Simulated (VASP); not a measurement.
# SrB6 (Pm-3m) in VASP: single point with r2SCAN

Aim: the single point of SrB6 with r2SCAN.

All numbers are computed with VASP 6.6.1; they aren't measurements. Logs are shortened: lines on timing, memory, paths and dates and some standing lists are left out, and cuts for length are marked.

## Step 1: The cell of the first run

Symmetry: Pm-3m, No. 221, cubic system. Conventional cell: a = 4.255 Å, b = 4.255 Å, c = 4.255 Å, α = 90.00°, β = 90.00°, γ = 90.00°. Within 4.3 Å of Sr (site symmetry m-3m) lie 24 B at 3.14 Å and 6 Sr at 4.26 Å. Within 2.3 Å of B (site symmetry 4mm) lie 5 B at 1.76 Å.

## Step 2: Single point, r2SCAN

POSCAR reads:

```
SrB6
1.0
    4.2550340000      0.0000000000      0.0000000000
    0.0000000000      4.2550340000      0.0000000000
    0.0000000000      0.0000000000      4.2550340000
Sr B
1 6
Direct
    0.0000000000      0.0000000000      0.0000000000
    0.5000000000      0.5000000000      0.2070000000
    0.5000000000      0.5000000000      0.7930000000
    0.2070000000      0.5000000000      0.5000000000
    0.7930000000      0.5000000000      0.5000000000
    0.5000000000      0.2070000000      0.5000000000
    0.5000000000      0.7930000000      0.5000000000
```

INCAR.step1 reads:

```
SYSTEM = SrB6
  PREC = Accurate
  ENCUT = 550
  ISMEAR = 1
  SIGMA = 0.0269
  LREAL = .False.
  LASPH = .True.
  NELM = 120
  NBANDS = 23
  GGA = PE
  ALGO = Normal
  EDIFF = 1E-5
  LWAVE = .True.
  LCHARG = .False.
  GGA_COMPAT = .False.
```

INCAR.step2 reads:

```
SYSTEM = SrB6
  PREC = Accurate
  ENCUT = 550
  EDIFF = 1E-6
  ISMEAR = 1
  SIGMA = 0.0269
  LREAL = .False.
  LASPH = .True.
  NELM = 120
  ALGO = Normal
  ISIF = 2
  LWAVE = .False.
  LCHARG = .True.
  METAGGA = R2SCAN
  LMIXTAU = .True.
  LELF = .True.
  LVHAR = .True.
  NBANDS = 23
  ISTART = 1
  GGA_COMPAT = .False.
```

KPOINTS reads:

```
Automatic mesh
0
Gamma
  6 6 6
  0 0 0
```

Potentials or basis: VASP PAW PBE potentials, release 64 (Sr_sv, B).

Command:

```bash
$ cat potpaw_PBE.64/Sr_sv/POTCAR potpaw_PBE.64/B/POTCAR > POTCAR
$ cp INCAR.step1 INCAR
$ mpirun -np 1 vasp_std > vasp.out
$ cp INCAR.step2 INCAR
$ mpirun -np 1 vasp_std > vasp.out
```

OUTCAR:

```text
SYSTEM = SrB6
   PREC = Accurate
   ENCUT = 550
   EDIFF = 1E-6
   ISMEAR = 1
   LREAL = .False.
   LASPH = .True.
   NELM = 120
   ISIF = 2
   METAGGA = R2SCAN
   ISTART = 1

 ion  position               nearest neighbor table
   1  0.000  0.000  0.000-   4 3.14   5 3.14   6 3.14   7 3.14   4 3.14   5 3.14   6 3.14   7 3.14
                             4 3.14   5 3.14   4 3.14   5 3.14   6 3.14   7 3.14   6 3.14   7 3.14
   2  0.500  0.500  0.207-   3 1.76   4 1.76   5 1.76   6 1.76   7 1.76   1 3.14   1 3.14   1 3.14
                             1 3.14
   3  0.500  0.500  0.793-   2 1.76   4 1.76   5 1.76   6 1.76   7 1.76   1 3.14   1 3.14   1 3.14
                             1 3.14
   4  0.207  0.500  0.500-   5 1.76   3 1.76   2 1.76   6 1.76   7 1.76   1 3.14   1 3.14   1 3.14
                             1 3.14
   5  0.793  0.500  0.500-   4 1.76   3 1.76   2 1.76   6 1.76   7 1.76   1 3.14   1 3.14   1 3.14
                             1 3.14
   6  0.500  0.207  0.500-   7 1.76   3 1.76   4 1.76   5 1.76   2 1.76   1 3.14   1 3.14   1 3.14
                             1 3.14
   7  0.500  0.793  0.500-   6 1.76   3 1.76   4 1.76   5 1.76   2 1.76   1 3.14   1 3.14   1 3.14
                             1 3.14

  LATTYP: Found a simple cubic cell.
 ALAT       =     4.2550340000

  Lattice vectors:

 A1 = (   4.2550340000,   0.0000000000,   0.0000000000)
 A2 = (   0.0000000000,   4.2550340000,   0.0000000000)
 A3 = (   0.0000000000,   0.0000000000,   4.2550340000)

Analysis of symmetry for initial positions (statically):
=====================================================================
 Subroutine PRICEL returns:
 Original cell was already a primitive cell.

 Routine SETGRP: Setting up the symmetry group for a
 simple cubic supercell.

 Subroutine GETGRP returns: Found 48 space group operations
 (whereof 48 operations were pure point group operations)
 out of a pool of 48 trial point group operations.

The static configuration has the point symmetry O_h .

Analysis of symmetry for dynamics (positions and initial velocities):
=====================================================================
 Subroutine PRICEL returns:
 Original cell was already a primitive cell.

 Routine SETGRP: Setting up the symmetry group for a
 simple cubic supercell.

 Subroutine GETGRP returns: Found 48 space group operations
 (whereof 48 operations were pure point group operations)
 out of a pool of 48 trial point group operations.

The dynamic configuration has the point symmetry O_h .

 Subroutine INISYM returns: Found 48 space group operations
 (whereof 48 operations are pure point group operations),
 and found     1 'primitive' translations

----------------------------------------------------------------------------------------

                                     Primitive cell

  volume of cell :      77.0387

  direct lattice vectors                    reciprocal lattice vectors
     4.255034000  0.000000000  0.000000000     0.235015748  0.000000000  0.000000000
     0.000000000  4.255034000  0.000000000     0.000000000  0.235015748  0.000000000
     0.000000000  0.000000000  4.255034000     0.000000000  0.000000000  0.235015748

  length of vectors
     4.255034000  4.255034000  4.255034000     0.235015748  0.235015748  0.235015748

  position of ions in fractional coordinates (direct lattice)
     0.000000000  0.000000000  0.000000000
     0.500000000  0.500000000  0.207000000
     0.500000000  0.500000000  0.793000000
     0.207000000  0.500000000  0.500000000
     0.793000000  0.500000000  0.500000000
     0.500000000  0.207000000  0.500000000
     0.500000000  0.793000000  0.500000000

  ion indices of the primitive-cell ions
   primitive index   ion index
                 1           1
                 2           2
                 3           3
                 4           4
                 5           5
                 6           6
                 7           7

----------------------------------------------------------------------------------------

 KPOINTS: Automatic mesh

Automatic generation of k-mesh.
 Grid dimensions read from file:
 generate k-points for:    6    6    6

 Generating k-lattice:

  Cartesian coordinates                     Fractional coordinates (reciprocal lattice)
     0.039169291  0.000000000  0.000000000     0.166666667  0.000000000  0.000000000
     0.000000000  0.039169291  0.000000000     0.000000000  0.166666667  0.000000000
     0.000000000  0.000000000  0.039169291     0.000000000  0.000000000  0.166666667

  Length of vectors
     0.039169291  0.039169291  0.039169291

  Shift w.r.t. Gamma in fractional coordinates (k-lattice)
     0.000000000  0.000000000  0.000000000

 Subroutine IBZKPT returns following result:
 ===========================================

 Found     20 irreducible k-points:

 Following reciprocal coordinates:
            Coordinates               Weight
  0.000000  0.000000  0.000000      1.000000
  0.166667  0.000000  0.000000      6.000000
  0.333333  0.000000  0.000000      6.000000
  0.500000  0.000000  0.000000      3.000000
  0.166667  0.166667  0.000000     12.000000
  0.333333  0.166667  0.000000     24.000000
[... 12 lines left out ...]
  0.500000  0.500000  0.333333      6.000000
  0.500000  0.500000  0.500000      1.000000
   k-points           NKPTS =     20   k-points in BZ     NKDIM =     20   number of bands    NBANDS=     23
   number of dos      NEDOS =    301   number of ions     NIONS =      7
   total plane-waves  NPLWV =  46656
   dimension x,y,z NGX =    36 NGY =   36 NGZ =   36
   dimension x,y,z NGXF=    72 NGYF=   72 NGZF=   72
   ions per type =               1   6
   NGX,Y,Z   is equivalent  to a cutoff of  14.07, 14.07, 14.07 a.u.
   NGXF,Y,Z  is equivalent  to a cutoff of  28.13, 28.13, 28.13 a.u.
 SYSTEM =  SrB6
   PREC   = accura    normal or accurate (medium, high low for compatibility)
   ISTART =      1    job   : 0-new  1-cont  2-samecut
   ICHARG =      0    charge: 1-file 2-atom 10-const
   ISPIN  =      1    spin polarized calculation?
   LNONCOLLINEAR =      F non collinear calculations
   LSORBIT =      F    spin-orbit coupling
   LASPH  =      T    aspherical Exc in radial PAW
   ENCUT  =  550.0 eV  40.42 Ry    6.36 a.u.   8.14  8.14  8.14*2*pi/ulx,y,z
   NELM   =    120;   NELMIN=  2; NELMDL=  0     # of ELM steps
   EDIFF  = 0.1E-05   stopping-criterion for ELM
   LREAL  =      F    real-space projection
   EDIFFG = 0.1E-04   stopping-criterion for IOM
   NSW    =      0    number of steps for IOM
   IBRION =     -1    ionic relax: 0-MD 1-quasi-New 2-CG
   NFREE  =      0    steps in history (QN), initial steepest desc. (CG)
   ISIF   =      2    stress and relaxation
   ISYM   =      2    0-nonsym 1-usesym 2-fastsym
   POTIM  = 0.5000    time-step for ionic-motion
   TEBEG  =    0.0;   TEEND  =   0.0 temperature during run
   PSTRESS=    0.0 pullay stress
   NELECT =      28.0000    total number of electrons
   NUPDOWN=      -1.0000    fix difference up-down
   EMIN   =  10.00;   EMAX   =-10.00  energy-range for DOS
   EFERMI =   0.00;   METHOD = LEGACY
   ISMEAR =     1;   SIGMA  =   0.03  broadening in eV -4-tet -1-fermi 0-gaus
   EFERMI_NEDOS =   21; number of points for ismear=-14 and -15
   IALGO  =     38    algorithm
   IMIX   =      4    mixing-type and parameters
     AMIX     =   0.40;   BMIX     =  1.00
     AMIX_MAG =   1.60;   BMIX_MAG =  1.00
  volume/ion in A,a.u.               =      11.01        74.27
  Fermi-wavevector in a.u.,A,eV,Ry     =   1.168309  2.207784 18.571224  1.364946
  Thomas-Fermi vector in A             =   2.304798
   LORBIT       =      0    0 simple, 1 ext, 2 COOP (PROOUT), +10 PAW based schemes
   METAGGA = R2SCAN    functional components
   LHFCALC =     F    Hartree Fock is set to
   AEXX    =    0.0000 exact exchange contribution
   IVDW    =     0    specifies the selected vdW correction
   LEPSILON=     F    determine dielectric tensor
   LRPA    =     F    only Hartree local field effects (RPA)
 non-spin polarized calculation
 Methfessel and Paxton  Order N= 1 SIGMA  =   0.03
  energy-cutoff  :      550.00
  volume of cell :       77.04
 maximum number of plane-waves:      2301
 NGX is ok and might be reduce to    36
   NGX = 17   NGY = 17   NGZ = 17

 number of electron      28.0000000 magnetization

 Free energy of the ion-electron system (eV)
  ---------------------------------------------------
  ext. energy  EPLUGINS =         0.00000000
  ---------------------------------------------------
  free energy    TOTEN  =       -62.75986625 eV

  energy without entropy =      -62.75986625  energy(sigma->0) =      -62.75986625

 E-fermi :   4.1381     XC(G=0): -11.0845

 val. band max:        4.0129637273   @ k =   0.5000   0.0000   0.0000
 cond. band min:       4.3343891174   @ k =   0.5000   0.0000   0.0000
 fundamental gap:      0.3214253901
 Fermi energy:         4.1381350648

 k-point     1 :       0.0000    0.0000    0.0000
  band No.  band energies     occupation
      1     -32.1788      2.00000
      2     -13.5728      2.00000
      3     -13.5728      2.00000
      4     -13.5728      2.00000
      5     -10.8774      2.00000
      6      -2.6333      2.00000
[... 15 lines left out ...]
     22      10.8357      0.00000
     23      11.3065      0.00000

 k-point     2 :       0.1667    0.0000    0.0000
  band No.  band energies     occupation
      1     -32.1773      2.00000
      2     -13.6369      2.00000
      3     -13.5665      2.00000
      4     -13.5665      2.00000
      5     -10.7591      2.00000
      6      -3.9562      2.00000
[... 15 lines left out ...]
     22      10.3697      0.00000
     23      10.4608      0.00000
[... 440 lines left out ...]
     22      11.5816      0.00000
     23      11.5816      0.00000

 k-point    20 :       0.5000    0.5000    0.5000
  band No.  band energies     occupation
      1     -32.1612      2.00000
      2     -13.6709      2.00000
      3     -13.6709      2.00000
      4     -13.6709      2.00000
      5     -10.0528      2.00000
      6      -4.7152      2.00000
[... 15 lines left out ...]
     22      12.5315      0.00000
     23      12.5315      0.00000

------------------------ aborting loop because EDIFF is reached ----------------------------------------

  FORCE on cell =-STRESS in cart. coord.  units (eV):
  Direction    XX          YY          ZZ          XY          YZ          ZX
  --------------------------------------------------------------------------------------
  -------------------------------------------------------------------------------------
  Total       -2.6670014     -2.6670014     -2.6670014      0.0000000      0.0000000     -0.0000000
  in kB      -55.4657286    -55.4657286    -55.4657286      0.0000000      0.0000000     -0.0000000
  external PRESSURE =     -55.4657286 kB  Pullay stress =       0.0000000 kB

 VOLUME and BASIS-vectors are now :
 -----------------------------------------------------------------------------
  energy-cutoff  :      550.00
  volume of cell :       77.04
      direct lattice vectors                 reciprocal lattice vectors
     4.255034000  0.000000000  0.000000000     0.235015748  0.000000000  0.000000000
     0.000000000  4.255034000  0.000000000     0.000000000  0.235015748  0.000000000
     0.000000000  0.000000000  4.255034000     0.000000000  0.000000000  0.235015748

 POSITION                                       TOTAL-FORCE (eV/Angst)
 -----------------------------------------------------------------------------------
      0.00000      0.00000      0.00000         0.000000      0.000000      0.000000
      2.12752      2.12752      0.88079         0.000000      0.000000     -0.558922
      2.12752      2.12752      3.37424        -0.000000     -0.000000      0.558922
      0.88079      2.12752      2.12752        -0.558922     -0.000000      0.000000
      3.37424      2.12752      2.12752         0.558922      0.000000      0.000000
      2.12752      0.88079      2.12752        -0.000000     -0.558922     -0.000000
      2.12752      3.37424      2.12752         0.000000      0.558922      0.000000
 -----------------------------------------------------------------------------------
    total drift:                                0.000000      0.000000      0.000000

  FREE ENERGIE OF THE ION-ELECTRON SYSTEM (eV)
  ---------------------------------------------------
  free  energy   TOTEN  =       -62.7598662534 eV

  energy  without entropy=      -62.7598662535  energy(sigma->0) =      -62.75986625
```

Run time: 2 min. Hardware: 1 thread of Intel Xeon 8481C, shared host; peak memory 0.23 GiB.

What came out:

| Property | Result |
| --- | --- |
| Free energy | -62.7599 eV |
| Pressure | -5.5 GPa |
| Largest force | 0.559 eV/Å |
| Band gap on the k mesh | 0.32 eV |

Forces on the atoms (eV/Å):
```
Sr   0.000  0.000  0.000
B    0.000  0.000 -0.559
B    0.000  0.000  0.559
B   -0.559  0.000  0.000
B    0.559  0.000  0.000
B    0.000 -0.559  0.000
B    0.000  0.559  0.000
```

Caveat: the cell stands under tension; the PAW data sets were made with another functional, which shifts forces and pressure a little.
